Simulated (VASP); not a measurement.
# Mo18AsS34 (a cell with a defect) in VASP: notebook, part 2 of 2

VASP 6.6.1. Earlier steps stand in the parts before.

## Step 3: Single point, PBE

Contents of INCAR:

```
ALGO = Normal ; EDIFF = 1E-6
ENCUT = 400 ; GGA = PE
GGA_COMPAT = F ; ISIF = 2
ISMEAR = 0 ; LASPH = T
LCHARG = T ; LELF = T
LREAL = Auto ; LVHAR = T
LWAVE = F ; NBANDS = 262
NELECT = 460.0 ; NELM = 120
PREC = Accurate ; SIGMA = 0.01
```

Contents of KPOINTS:

```
Automatic mesh
0
Gamma
  1 1 1
  0.25 0.25 0.25
```

Contents of POSCAR:

```
Mo18AsS34
1.0
    9.3669867963      0.0000000847      0.0000000000
   -4.6834934715      8.1120484801      0.0000000000
    0.0000000000      0.0000000000     12.0827026882
Mo S As
18 34 1
Direct
    0.2235586301      0.1140064055      0.2518507717
    0.1113304560      0.2222087567      0.7488120746
    0.2183817885      0.4421765395      0.2548576022
    0.1113244715      0.5553521961      0.7480646364
    0.2237878858      0.7763298550      0.2521230928
    0.1112233560      0.8886968727      0.7484414253
    0.5549489187      0.1103830554      0.2476399403
    0.4445146260      0.2223387754      0.7484540666
    0.5570430886      0.4424585731      0.2546720619
    0.4443631977      0.5555536888      0.7493963978
    0.5581260743      0.7818206852      0.2542913468
    0.4447606327      0.8888471366      0.7482914541
    0.8891303573      0.1110699619      0.2472776115
    0.7777606870      0.2221457843      0.7492897543
    0.8896347063      0.4451347067      0.2479235948
    0.7775392794      0.5552083184      0.7484069728
    0.8859122549      0.7765934802      0.2518242915
    0.7775930283      0.8885154847      0.7489510764
    0.2218253114      0.1122942534      0.6181737096
    0.1062175208      0.2203571906      0.3814148577
    0.2217070034      0.1113539064      0.8795417345
    0.1188155197      0.2278262135      0.1196804446
    0.2234611507      0.4455752125      0.6180938511
    0.1089545574      0.5524064575      0.3823210329
    0.2216421972      0.4449547275      0.8796917326
    0.1174415469      0.5553113107      0.1201596296
    0.2219396158      0.7783498840      0.6180159841
    0.1111855793      0.8886491709      0.3808382367
    0.2217384473      0.7778009449      0.8791771069
    0.1117272072      0.8882229243      0.1217625353
    0.5557769008      0.1121881450      0.6185806078
    0.4484858527      0.2210821197      0.3815409241
    0.5545188886      0.1111085654      0.8797623623
    0.4437674168      0.2268651020      0.1202235254
    0.5539518964      0.4459507586      0.6179904202
    0.5551639001      0.4446723011      0.8797573085
    0.5546604746      0.7765777002      0.6181734010
    0.4479115824      0.8912338966      0.3820067189
    0.5548494613      0.7780951803      0.8798331743
    0.4444782336      0.8825222513      0.1198322146
    0.8880402847      0.1119834139      0.6189772668
    0.7778735167      0.2220876579      0.3768796294
    0.8885432857      0.1113846183      0.8800803350
    0.7780007915      0.2223214013      0.1170416934
    0.8876461773      0.4442076321      0.6184833944
    0.7786864107      0.5515510712      0.3816342844
    0.8887770956      0.4452668848      0.8796791700
    0.7728080377      0.5560020073      0.1204739254
    0.8878955205      0.7781931043      0.6184092970
    0.7794094643      0.8938148565      0.3813414880
    0.8885211530      0.7778403119      0.8796291623
    0.7730456659      0.8821096692      0.1195465697
    0.4451544485      0.5554433230      0.3893126799
```

Potentials or basis: VASP PAW PBE potentials, release 64 (Mo_sv, S, As).

Started as:

```sh
cat potpaw_PBE.64/Mo_sv/POTCAR potpaw_PBE.64/S/POTCAR potpaw_PBE.64/As/POTCAR > POTCAR
mpirun -np 1 vasp_std > vasp.out
```

OUTCAR:

```text
EDIFF = 1E-6
   ENCUT = 400
   GGA = PE
   ISIF = 2
   ISMEAR = 0
   LASPH = T
   LREAL = Auto
   NELECT = 460.0
   NELM = 120
   PREC = Accurate

 ion  position               nearest neighbor table
   1  0.224  0.114  0.252-  22 2.39  34 2.39  20 2.40  28 2.40  32 2.41  30 2.41   3 3.10   9 3.10
                            13 3.12   7 3.12  17 3.16   5 3.16
   2  0.111  0.222  0.749-  19 2.39  21 2.39  41 2.40  25 2.40  23 2.40  43 2.40   8 3.12   4 3.12
                            10 3.12   6 3.12  14 3.12  18 3.13
   3  0.218  0.442  0.255-  24 2.36  20 2.36  26 2.38  22 2.39  53 2.45  13 3.09  15 3.09   1 3.10
                             5 3.11   9 3.17  11 3.18
   4  0.111  0.555  0.748-  23 2.39  25 2.39  27 2.40  45 2.40  29 2.40  47 2.41  10 3.12   2 3.12
                            14 3.12   6 3.12  12 3.12  16 3.13
   5  0.224  0.776  0.252-  28 2.40  26 2.40  40 2.40  38 2.40  24 2.40  30 2.40   3 3.11  11 3.11
                             7 3.12  15 3.12   1 3.16  17 3.17
   6  0.111  0.889  0.748-  27 2.39  29 2.39  49 2.40  19 2.40  21 2.40  51 2.40   4 3.12   2 3.12
                            12 3.12   8 3.12  18 3.12  16 3.12
   7  0.555  0.110  0.248-  42 2.39  32 2.39  44 2.40  34 2.40  38 2.41  40 2.41  11 3.09   9 3.10
                             5 3.12   1 3.12  13 3.13  15 3.14
   8  0.445  0.222  0.748-  31 2.39  33 2.40  19 2.40  36 2.40  21 2.40  35 2.40  16 3.12   2 3.12
                            10 3.12  14 3.12   6 3.12  12 3.12
   9  0.557  0.442  0.255-  32 2.36  46 2.36  48 2.39  34 2.39  53 2.44   1 3.10   7 3.10  15 3.10
[... 52 lines left out ...]
  52  0.773  0.882  0.120-  17 2.39  11 2.39  13 2.41
  53  0.445  0.555  0.389-   9 2.44   3 2.45  11 2.46

  LATTYP: Found a hexagonal cell.
 ALAT       =     9.3669867963
 C/A-ratio  =     1.2899241721

  Lattice vectors:

 A1 = (   9.3669867963,   0.0000000847,   0.0000000000)
 A2 = (  -4.6834934715,   8.1120484801,   0.0000000000)
 A3 = (   0.0000000000,   0.0000000000,  12.0827026882)

Analysis of symmetry for initial positions (statically):
=====================================================================
 Subroutine PRICEL returns:
 Original cell was already a primitive cell.
[... 232 lines left out ...]
   AEXX    =    0.0000 exact exchange contribution
   IVDW    =     0    specifies the selected vdW correction
   LEPSILON=     F    determine dielectric tensor
   LRPA    =     F    only Hartree local field effects (RPA)
 non-spin polarized calculation
 Gauss-broadening in eV      SIGMA  =   0.01
  energy-cutoff  :      400.00
  volume of cell :      918.11
 maximum number of plane-waves:     16670
 NGX is ok and might be reduce to    64
   NGX = 31   NGY = 31   NGZ = 39

 number of electron     460.0000018 magnetization

 Free energy of the ion-electron system (eV)
  ---------------------------------------------------
  ext. energy  EPLUGINS =         0.00000000
  ---------------------------------------------------
  free energy    TOTEN  =      -390.82901478 eV

  energy without entropy =     -390.82901478  energy(sigma->0) =     -390.82901478

 E-fermi :   7.3715     XC(G=0): -11.0101

 val. band max:        7.2490838837   @ k =  -0.2500  -0.2500   0.2500
 cond. band min:       7.5352560266   @ k =   0.5000  -0.2500   0.2500
 fundamental gap:      0.2861721429
 Fermi energy:         7.3714569448

 k-point     1 :       0.2500    0.2500    0.2500
  band No.  band energies     occupation
      1     -53.5859      2.00000
      2     -53.5765      2.00000
      3     -53.5725      2.00000
      4     -53.5684      2.00000
      5     -53.5568      2.00000
      6     -53.5534      2.00000
[... 1459 lines left out ...]
    241       9.5948      0.00000
    242       9.6026      0.00000
 [bands above 242 left out]

------------------------ aborting loop because EDIFF is reached ----------------------------------------

  FORCE on cell =-STRESS in cart. coord.  units (eV):
  Direction    XX          YY          ZZ          XY          YZ          ZX
  --------------------------------------------------------------------------------------
  -------------------------------------------------------------------------------------
  Total       20.1094197     19.1112565      4.3465454     -0.8878476      0.3125424     -0.2442105
  in kB       35.0926030     33.3507256      7.5850817     -1.5493677      0.5454124     -0.4261675
  external PRESSURE =      25.3428034 kB  Pullay stress =       0.0000000 kB

 VOLUME and BASIS-vectors are now :
 -----------------------------------------------------------------------------
  energy-cutoff  :      400.00
  volume of cell :      918.11
      direct lattice vectors                 reciprocal lattice vectors
     9.366986796  0.000000085  0.000000000     0.106757917  0.061636713  0.000000000
    -4.683493472  8.112048480  0.000000000    -0.000000001  0.123273424  0.000000000
     0.000000000  0.000000000 12.082702688     0.000000000  0.000000000  0.082762940

 POSITION                                       TOTAL-FORCE (eV/Angst)
 -----------------------------------------------------------------------------------
      1.56012      0.92483      3.04304         0.127668     -0.085782      0.019083
      0.00212      1.80257      9.04767        -0.181969      0.106326     -0.038647
     -0.02535      3.58696      3.07937         0.073567     -0.029417     -0.032204
     -1.55821      4.50504      9.03864        -0.171129      0.080205      0.058534
     -1.53972      6.29763      3.04633         0.136336     -0.091358     -0.059496
     -3.12038      7.20915      9.04320        -0.175169      0.112986      0.006268
[... 45 lines left out ...]
      3.10975      7.15572      1.44445        -0.065991      0.070975      0.009804
      1.56834      4.50578      4.70395        -0.061150      0.032449      0.029831
 -----------------------------------------------------------------------------------
    total drift:                               -0.004741      0.004011      0.000316

  FREE ENERGIE OF THE ION-ELECTRON SYSTEM (eV)
  ---------------------------------------------------
  free  energy   TOTEN  =      -390.8290147801 eV

  energy  without entropy=     -390.8290147801  energy(sigma->0) =     -390.82901478
```

Run time: 46 min. Hardware: 1 thread of Intel Xeon Platinum 8259CL at 2.50GHz (Skylake/Cascade Lake), shared host; peak memory 1.1 GiB.

Results:

* Free energy: -390.8290 eV
* Largest force: 0.214 eV/Å

Forces in eV/Å, atoms in the order of the input:
```
Mo   0.128 -0.086  0.019
Mo  -0.182  0.106 -0.039
Mo   0.074 -0.029 -0.032
Mo  -0.171  0.080  0.059
Mo   0.136 -0.091 -0.059
Mo  -0.175  0.113  0.006
Mo   0.088 -0.024  0.040
Mo  -0.159  0.085  0.012
Mo   0.184 -0.075 -0.039
Mo  -0.105  0.065  0.009
Mo   0.037 -0.052  0.020
Mo  -0.161  0.046  0.024
Mo   0.091 -0.035 -0.064
Mo  -0.150  0.090  0.005
Mo   0.066 -0.059  0.018
Mo  -0.167  0.113  0.031
Mo   0.151 -0.087  0.028
Mo  -0.141  0.112 -0.043
S    0.094 -0.074  0.031
S    0.015  0.090  0.038
S    0.090 -0.042 -0.014
S   -0.117 -0.001  0.029
S    0.078 -0.050  0.005
S   -0.149 -0.024 -0.056
S    0.064 -0.040 -0.013
S   -0.026  0.102  0.032
S    0.101 -0.058  0.009
S   -0.027  0.022 -0.014
S    0.077 -0.023 -0.013
S   -0.076  0.044  0.016
S    0.093 -0.052  0.012
S   -0.087  0.023  0.005
S    0.069 -0.025 -0.016
S   -0.030  0.047 -0.017
S    0.087 -0.053  0.028
S    0.055 -0.031 -0.026
S    0.053 -0.043  0.012
S   -0.046  0.128 -0.058
S    0.068 -0.027 -0.013
S   -0.087 -0.022  0.036
S    0.089 -0.067  0.016
S   -0.002 -0.003 -0.015
S    0.075 -0.043 -0.017
S   -0.033  0.021  0.021
S    0.111 -0.064  0.013
S   -0.070  0.062 -0.011
S    0.072 -0.033 -0.021
S   -0.050  0.014 -0.029
S    0.082 -0.055  0.005
S   -0.061 -0.057  0.023
S    0.068 -0.040 -0.027
S   -0.066  0.071  0.010
As  -0.061  0.032  0.030
```

Levels at points of the mesh, in eV from the Fermi level:
```tsv
k point	band 228	band 229	band 230	band 231	band 232	band 233
(0.25, 0.25, 0.25)	-0.31	-0.23	-0.12	0.17	1.05	1.22
```

Caveat: the k points lie up to 0.77 Å⁻¹ apart; the cell carries a net charge on a neutralising background, which shifts energy and pressure; the cell is charged against a uniform background, so pressure and absolute levels hang on convention.
